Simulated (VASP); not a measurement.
Input of a VASP 6.6.1 run:

Contents of INCAR:

```
  PREC = Accurate
  ENCUT = 520
  EDIFF = 1E-6
  ISMEAR = -1
  SIGMA = 0.05
  LREAL = Auto
  LASPH = True
  NELM = 60
  ALGO = Normal
  ISIF = 2
  LWAVE = False
  LCHARG = True
  GGA = PE
  LELF = True
  LVHAR = True
  NBANDS = 120
```

KPOINTS

```
regular mesh
0
Gamma
  1 1 1
```

Contents of POSCAR:

```
Mg7Si8O24
1.0
   -4.7797200000     -2.7595730000      4.5189400000
    4.7797200000     -2.7595730000      4.5189400000
    0.0000000000      5.5191450000      4.5189400000
Mg Si O
7 8 24
Direct
    0.3967968526      0.3454758547      0.3511695601
    0.6521583843      0.6484343167      0.6513473557
    0.8276797984      0.9011778276      0.3268457027
    0.1557890082      0.1431104413      0.6269150114
    0.8536341733      0.3199418231      0.9010034404
    0.1402010826      0.6533901397      0.1593313657
    0.3434388342      0.8591594203      0.8635500015
    0.1698315786      0.1638479644      0.1533594529
    0.8393975700      0.8388954485      0.8517029540
    0.6442535659      0.6666398145      0.1585220135
    0.3378121535      0.3456996448      0.8479756744
    0.6697162124      0.1297682656      0.6530242962
    0.3539099133      0.8546086990      0.3354496634
    0.1422997119      0.6635436341      0.6525075061
    0.8322771324      0.3395495250      0.3349868874
    0.5738724244      0.3683373721      0.7366352424
    0.7631912632      0.5750003232      0.3796670264
    0.3788305816      0.7518022202      0.5785069522
    0.4193460859      0.6318271517      0.2364296073
    0.2449740628      0.4144819001      0.6240308725
    0.6274195009      0.2160564922      0.4247639039
    0.0647868302      0.8835795629      0.7660400828
    0.2661735549      0.0799283355      0.3915268455
    0.8808059347      0.2686571059      0.5676653125
    0.9466490749      0.1383799713      0.2457476403
    0.7426835480      0.9181959211      0.6015094982
    0.1029374853      0.7517411809      0.4165043989
    0.0927422726      0.3956052018      0.2603900613
    0.2721062281      0.5870828376      0.8903362654
    0.8863293217      0.7560288020      0.0899065225
    0.9149648681      0.6050722384      0.7575545411
    0.7217741261      0.4161495289      0.1374639359
    0.1225938497      0.2331861020      0.9230597762
    0.5932483437      0.8758381189      0.2411154874
    0.7515688006      0.0738303557      0.8778985198
    0.3963898729      0.2662148836      0.0627644673
    0.4104265947      0.1073962916      0.7424284116
    0.2248678675      0.9207036068      0.1096343926
    0.6029640031      0.7420725701      0.9275760306
```

Potentials or basis: VASP PAW PBE potentials, release 64 (Mg, Si, O).

Command:

```console
$ cat potpaw_PBE.64/Mg/POTCAR potpaw_PBE.64/Si/POTCAR potpaw_PBE.64/O/POTCAR > POTCAR
$ mpirun -np 1 vasp_gam > vasp.out
```

Q: Estimate the largest force.

A: 4.975 eV/Å.

Q: Estimate the pressure.

A: 4.4 GPa.

Stress tensor (GPa, compression positive):
```
 1.34 -0.28  0.26
-0.28  2.03  0.38
 0.26  0.38  9.97
```

Timing: the PBE single point behind this (39 atoms in its input) took 2.6 min of wall time on one MPI rank of Intel Xeon Platinum 8259CL (Skylake/Cascade Lake). The host was shared, so the time is rough.
